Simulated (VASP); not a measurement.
# K3As3F17 (a cell with a defect) in VASP: single point with PBEsol

Aim: the single point of K3As3F17 (a cell with a defect) with PBEsol.

Everything below comes from runs of VASP 6.6.1. Logs are shortened: lines on timing, memory, paths and dates and some standing lists are left out, and cuts for length are marked.

### Step 1. The cell of the first run

The cell holds a defect, 23 atoms: a = 7.460 Å, b = 7.460 Å, c = 7.232 Å, α = 90.00°, β = 90.00°, γ = 120.00°.

### Step 2. Single point, PBEsol

INCAR reads:

```
PREC = Accurate
ENCUT = 520
EDIFF = 1E-6
ISMEAR = 0
SIGMA = 0.01
LREAL = Auto
LASPH = T
NELM = 60
ALGO = Normal
ISIF = 2
LWAVE = F
LCHARG = F
GGA = PS
NELECT = 160.0
NBANDS = 98
```

KPOINTS reads:

```
Automatic mesh
0
Gamma
  2 2 2
  0.5 0.5 0.5
```

POSCAR reads:

```
K3As3F17
1.0
    7.4595464600      0.0000000000      0.0000000000
   -3.7297732300      6.4601567400      0.0000000000
    0.0000000000      0.0000000000      7.2324697100
K As F
3 3 17
Direct
    0.0320241000      0.0240330000      0.4717523400
    0.3532836900      0.6911979500      0.1746710400
    0.6434062000      0.3375600500      0.8571656200
   -0.0021215600      0.0099345700     -0.0174324700
    0.3005259200      0.6575700900      0.6900667900
    0.6855979500      0.3519294800      0.3472436100
    0.1545748700      0.9473179300      0.1175114900
    0.4650305600      0.6103664000      0.8201557800
    0.8299589600      0.2728247300      0.4816682700
    0.0782374300      0.2323639800      0.1175712900
    0.3876141600      0.8807516600      0.8153175400
    0.7696339300      0.5706360800      0.4889717200
    0.2053035300      0.1525455500      0.8287828200
    0.3185739000      0.5062896300      0.5209496100
    0.8960488600      0.4897087600      0.1988904800
    0.5990285200      0.1311177700      0.2077600700
    0.9229240100      0.7892768400      0.8460343200
    0.2376120500      0.7738335200      0.5170250400
    0.5378299100      0.4266410700      0.2131060100
    0.8416735200      0.0711015300      0.8462785000
    0.0750857900      0.5018887500      0.7947686800
    0.4742249400      0.2141763300      0.4971777300
    0.7920578500      0.8698527400      0.1361479300
```

Potentials or basis: VASP PAW PBE potentials, release 64 (K_sv, As, F).

On the command line:

```
$ cat potpaw_PBE.64/K_sv/POTCAR potpaw_PBE.64/As/POTCAR potpaw_PBE.64/F/POTCAR > POTCAR
$ mpirun -np 1 vasp_std > vasp.out
```

OUTCAR:

```text
PREC = Accurate
   ENCUT = 520
   EDIFF = 1E-6
   ISMEAR = 0
   LREAL = Auto
   LASPH = T
   NELM = 60
   ISIF = 2
   GGA = PS
   NELECT = 160.0

 ion  position               nearest neighbor table
   1  0.032  0.024  0.472-  13 2.83
   2  0.353  0.691  0.175-  18 2.79  14 2.81   8 2.85
   3  0.643  0.338  0.857-  22 2.84  13 2.85  21 2.85
   4  0.998  0.010  0.983-  20 1.75  10 1.75  17 1.75  23 1.75   7 1.76  13 1.77
   5  0.301  0.658  0.690-  21 1.67  11 1.71  14 1.71  18 1.72   8 1.72
   6  0.686  0.352  0.347-  15 1.75  19 1.76  12 1.76  16 1.76   9 1.76  22 1.76
   7  0.155  0.947  0.118-   4 1.76
   8  0.465  0.610  0.820-   5 1.72   2 2.85
   9  0.830  0.273  0.482-   6 1.76
  10  0.078  0.232  0.118-   4 1.75
  11  0.388  0.881  0.815-   5 1.71
  12  0.770  0.571  0.489-   6 1.76
  13  0.205  0.153  0.829-   4 1.77   1 2.83   3 2.85
  14  0.319  0.506  0.521-   5 1.71   2 2.81
  15  0.896  0.490  0.199-   6 1.75
  16  0.599  0.131  0.208-   6 1.76
  17  0.923  0.789  0.846-   4 1.75
  18  0.238  0.774  0.517-   5 1.72   2 2.79
  19  0.538  0.427  0.213-   6 1.76
  20  0.842  0.071  0.846-   4 1.75
  21  0.075  0.502  0.795-   5 1.67   3 2.85
  22  0.474  0.214  0.497-   6 1.76   3 2.84
  23  0.792  0.870  0.136-   4 1.75

  LATTYP: Found a hexagonal cell.
 ALAT       =     7.4595464600
 C/A-ratio  =     0.9695589067

  Lattice vectors:

 A1 = (   7.4595464600,   0.0000000000,   0.0000000000)
 A2 = (  -3.7297732300,   6.4601567400,   0.0000000000)
 A3 = (   0.0000000000,   0.0000000000,   7.2324697100)

Analysis of symmetry for initial positions (statically):
=====================================================================
 Subroutine PRICEL returns:
 Original cell was already a primitive cell.

 Routine SETGRP: Setting up the symmetry group for a
 hexagonal supercell.

 Subroutine GETGRP returns: Found  1 space group operations
 (whereof  1 operations were pure point group operations)
 out of a pool of 24 trial point group operations.

The static configuration has the point symmetry C_1 .

Analysis of symmetry for dynamics (positions and initial velocities):
=====================================================================
 Subroutine PRICEL returns:
 Original cell was already a primitive cell.

 Routine SETGRP: Setting up the symmetry group for a
 hexagonal supercell.

 Subroutine GETGRP returns: Found  1 space group operations
 (whereof  1 operations were pure point group operations)
 out of a pool of 24 trial point group operations.

The dynamic configuration has the point symmetry C_1 .

 Subroutine INISYM returns: Found  1 space group operations
 (whereof  1 operations are pure point group operations),
 and found     1 'primitive' translations

----------------------------------------------------------------------------------------

                                     Primitive cell

  volume of cell :     348.5316

  direct lattice vectors                    reciprocal lattice vectors
     7.459546460  0.000000000  0.000000000     0.134056407  0.077397503  0.000000000
    -3.729773230  6.460156740  0.000000000     0.000000000  0.154795006  0.000000000
     0.000000000  0.000000000  7.232469710     0.000000000  0.000000000  0.138265356

  length of vectors
     7.459546460  7.459546464  7.232469710     0.154795006  0.154795006  0.138265356

  position of ions in fractional coordinates (direct lattice)
     0.032024100  0.024033000  0.471752340
     0.353283690  0.691197950  0.174671040
     0.643406200  0.337560050  0.857165620
     0.997878440  0.009934570  0.982567530
     0.300525920  0.657570090  0.690066790
     0.685597950  0.351929480  0.347243610
[... 15 lines left out ...]
     0.474224940  0.214176330  0.497177730
     0.792057850  0.869852740  0.136147930

  ion indices of the primitive-cell ions
   primitive index   ion index
                 1           1
                 2           2
                 3           3
                 4           4
                 5           5
                 6           6
[... 15 lines left out ...]
                22          22
                23          23

----------------------------------------------------------------------------------------

 KPOINTS: Automatic mesh

Automatic generation of k-mesh.
 Grid dimensions read from file:
 generate k-points for:    2    2    2

 Generating k-lattice:

  Cartesian coordinates                     Fractional coordinates (reciprocal lattice)
     0.067028204  0.038698751  0.000000000     0.500000000 -0.000000000  0.000000000
     0.000000000  0.077397503  0.000000000     0.000000000  0.500000000  0.000000000
     0.000000000  0.000000000  0.069132678     0.000000000  0.000000000  0.500000000

  Length of vectors
     0.077397503  0.077397503  0.069132678

  Shift w.r.t. Gamma in fractional coordinates (k-lattice)
     0.500000000  0.500000000  0.500000000

 Subroutine IBZKPT returns following result:
 ===========================================

 Found     12 irreducible k-points:

 Following reciprocal coordinates:
            Coordinates               Weight
  0.250000  0.250000  0.250000      2.000000
 -0.250000  0.500000  0.250000      2.000000
  0.500000  0.250000  0.250000      2.000000
 -0.250000 -0.250000  0.250000      2.000000
  0.250000  0.500000  0.250000      2.000000
  0.500000 -0.250000  0.250000      2.000000
 -0.250000  0.250000  0.250000      2.000000
 -0.250000 -0.000000  0.250000      2.000000
  0.000000 -0.250000  0.250000      2.000000
  0.250000 -0.250000  0.250000      2.000000
  0.250000  0.000000  0.250000      2.000000
  0.000000  0.250000  0.250000      2.000000
   k-points           NKPTS =     12   k-points in BZ     NKDIM =     12   number of bands    NBANDS=     98
   number of dos      NEDOS =    301   number of ions     NIONS =     23
   total plane-waves  NPLWV = 169344
   dimension x,y,z NGX =    56 NGY =   56 NGZ =   54
   dimension x,y,z NGXF=   112 NGYF=  112 NGZF=  108
   ions per type =               3   3  17
   NGX,Y,Z   is equivalent  to a cutoff of  12.48, 12.48, 12.41 a.u.
   NGXF,Y,Z  is equivalent  to a cutoff of  24.96, 24.96, 24.82 a.u.
 SYSTEM =  unknown system
   PREC   = accura    normal or accurate (medium, high low for compatibility)
   ISTART =      0    job   : 0-new  1-cont  2-samecut
   ICHARG =      2    charge: 1-file 2-atom 10-const
   ISPIN  =      1    spin polarized calculation?
   LNONCOLLINEAR =      F non collinear calculations
   LSORBIT =      F    spin-orbit coupling
   LASPH  =      T    aspherical Exc in radial PAW
   ENCUT  =  520.0 eV  38.22 Ry    6.18 a.u.  13.87 13.87 13.45*2*pi/ulx,y,z
   NELM   =     60;   NELMIN=  2; NELMDL= -5     # of ELM steps
   EDIFF  = 0.1E-05   stopping-criterion for ELM
   LREAL  =      T    real-space projection
   EDIFFG = 0.1E-04   stopping-criterion for IOM
   NSW    =      0    number of steps for IOM
   IBRION =     -1    ionic relax: 0-MD 1-quasi-New 2-CG
   NFREE  =      0    steps in history (QN), initial steepest desc. (CG)
   ISIF   =      2    stress and relaxation
   ISYM   =      2    0-nonsym 1-usesym 2-fastsym
   POTIM  = 0.5000    time-step for ionic-motion
   TEBEG  =    0.0;   TEEND  =   0.0 temperature during run
   PSTRESS=    0.0 pullay stress
   NELECT =     160.0000    total number of electrons
   NUPDOWN=      -1.0000    fix difference up-down
   EMIN   =  10.00;   EMAX   =-10.00  energy-range for DOS
   EFERMI =   0.00;   METHOD = LEGACY
   ISMEAR =     0;   SIGMA  =   0.01  broadening in eV -4-tet -1-fermi 0-gaus
   EFERMI_NEDOS =   21; number of points for ismear=-14 and -15
   IALGO  =     38    algorithm
   IMIX   =      4    mixing-type and parameters
     AMIX     =   0.40;   BMIX     =  1.00
     AMIX_MAG =   1.60;   BMIX_MAG =  1.00
  volume/ion in A,a.u.               =      15.15       102.26
  Fermi-wavevector in a.u.,A,eV,Ry     =   1.262896  2.386527 21.700005  1.594905
  Thomas-Fermi vector in A             =   2.396280
   LORBIT       =      0    0 simple, 1 ext, 2 COOP (PROOUT), +10 PAW based schemes
   GGA     = PS    functional components
   LHFCALC =     F    Hartree Fock is set to
   AEXX    =    0.0000 exact exchange contribution
   IVDW    =     0    specifies the selected vdW correction
   LEPSILON=     F    determine dielectric tensor
   LRPA    =     F    only Hartree local field effects (RPA)
 non-spin polarized calculation
 Gauss-broadening in eV      SIGMA  =   0.01
  energy-cutoff  :      520.00
  volume of cell :      348.53
 maximum number of plane-waves:      9391
   NGX = 27   NGY = 27   NGZ = 27

 number of electron     160.0000017 magnetization

 Free energy of the ion-electron system (eV)
  ---------------------------------------------------
  ext. energy  EPLUGINS =         0.00000000
  ---------------------------------------------------
  free energy    TOTEN  =      -106.74570851 eV

  energy without entropy =     -106.74570851  energy(sigma->0) =     -106.74570851

 E-fermi :  -2.8082     XC(G=0):  -8.6515

 val. band max:       -2.8601669464   @ k =   0.0000  -0.2500   0.2500
 cond. band min:       0.9383532802   @ k =  -0.2500  -0.0000   0.2500
 fundamental gap:      3.7985202265
 Fermi energy:        -2.8081639782

 k-point     1 :       0.2500    0.2500    0.2500
  band No.  band energies     occupation
      1     -28.3026      2.00000
      2     -28.0412      2.00000
      3     -27.9306      2.00000
      4     -26.8357      2.00000
      5     -25.4158      2.00000
      6     -25.2605      2.00000
[... 84 lines left out ...]
     91       8.2055      0.00000
     92       8.3881      0.00000

 k-point     2 :      -0.2500    0.5000    0.2500
  band No.  band energies     occupation
      1     -28.3026      2.00000
      2     -28.0412      2.00000
      3     -27.9307      2.00000
      4     -26.8356      2.00000
      5     -25.4152      2.00000
      6     -25.2609      2.00000
[... 939 lines left out ...]
     91       8.1602      0.00000
     92       8.3673      0.00000

 k-point    12 :       0.0000    0.2500    0.2500
  band No.  band energies     occupation
      1     -28.3027      2.00000
      2     -28.0413      2.00000
      3     -27.9311      2.00000
      4     -26.8349      2.00000
      5     -25.4157      2.00000
      6     -25.2616      2.00000
[... 84 lines left out ...]
     91       8.2371      0.00000
     92       8.2904      0.00000
 [bands above 92 left out]

------------------------ aborting loop because EDIFF is reached ----------------------------------------

  FORCE on cell =-STRESS in cart. coord.  units (eV):
  Direction    XX          YY          ZZ          XY          YZ          ZX
  --------------------------------------------------------------------------------------
  -------------------------------------------------------------------------------------
  Total       -3.7935829     -3.8458815     -1.2902654     -0.0928714      0.2456431     -0.0832078
  in kB      -17.4388586    -17.6792719     -5.9312679     -0.4269239      1.1292058     -0.3825009
  external PRESSURE =     -13.6831328 kB  Pullay stress =       0.0000000 kB

 VOLUME and BASIS-vectors are now :
 -----------------------------------------------------------------------------
  energy-cutoff  :      520.00
  volume of cell :      348.53
      direct lattice vectors                 reciprocal lattice vectors
     7.459546460  0.000000000  0.000000000     0.134056407  0.077397503  0.000000000
    -3.729773230  6.460156740  0.000000000     0.000000000  0.154795006  0.000000000
     0.000000000  0.000000000  7.232469710     0.000000000  0.000000000  0.138265356

 POSITION                                       TOTAL-FORCE (eV/Angst)
 -----------------------------------------------------------------------------------
      0.14925      0.15526      3.41193         0.004624     -0.000405      0.005123
      0.05732      4.46525      1.26330         0.003959     -0.000047     -0.000828
      3.54050      2.18069      6.19942         0.000819      0.004017     -0.002571
      7.40667      0.06418      7.10639         0.004975      0.005072     -0.010395
     -0.21080      4.24801      4.99089         0.115580      0.098625     -0.072320
      3.80163      2.27352      2.51143        -0.006718     -0.007684      0.014949
[... 15 lines left out ...]
      2.73867      1.38361      3.59582        -0.168927     -0.141324      0.168930
      2.66404      5.61939      0.98469        -0.167978     -0.149361      0.179712
 -----------------------------------------------------------------------------------
    total drift:                               -0.003880      0.008791      0.014300

  FREE ENERGIE OF THE ION-ELECTRON SYSTEM (eV)
  ---------------------------------------------------
  free  energy   TOTEN  =      -106.7457085124 eV

  energy  without entropy=     -106.7457085124  energy(sigma->0) =     -106.74570851
```

It took 7.6 min on 1 thread of Intel Xeon Platinum 8488C (Sapphire Rapids), shared host; peak memory 0.54 GiB.

Results:

```yaml
Free_energy: -106.7457 eV
Largest_force: 0.501 eV/Å
```

Forces in eV/Å, atoms in the order of the input:
```
K    0.005  0.000  0.005
K    0.004  0.000 -0.001
K    0.001  0.004 -0.003
As   0.005  0.005 -0.010
As   0.116  0.099 -0.072
As  -0.007 -0.008  0.015
F    0.226 -0.067  0.156
F    0.316 -0.071  0.219
F    0.226 -0.084  0.152
F   -0.038  0.239  0.161
F   -0.044  0.335  0.202
F   -0.030  0.233  0.164
F    0.148  0.137 -0.164
F    0.151 -0.218 -0.290
F    0.181  0.152 -0.180
F    0.031 -0.230 -0.162
F    0.046 -0.237 -0.162
F   -0.205  0.163 -0.279
F   -0.225  0.078 -0.157
F   -0.235  0.063 -0.163
F   -0.334 -0.301  0.221
F   -0.169 -0.141  0.169
F   -0.168 -0.149  0.180
```

Caveat: the cell carries a net charge on a neutralising background, which shifts energy and pressure; the cell is charged against a uniform background, so pressure and absolute levels hang on convention; the PAW data sets were made with another functional, which shifts forces and pressure a little.
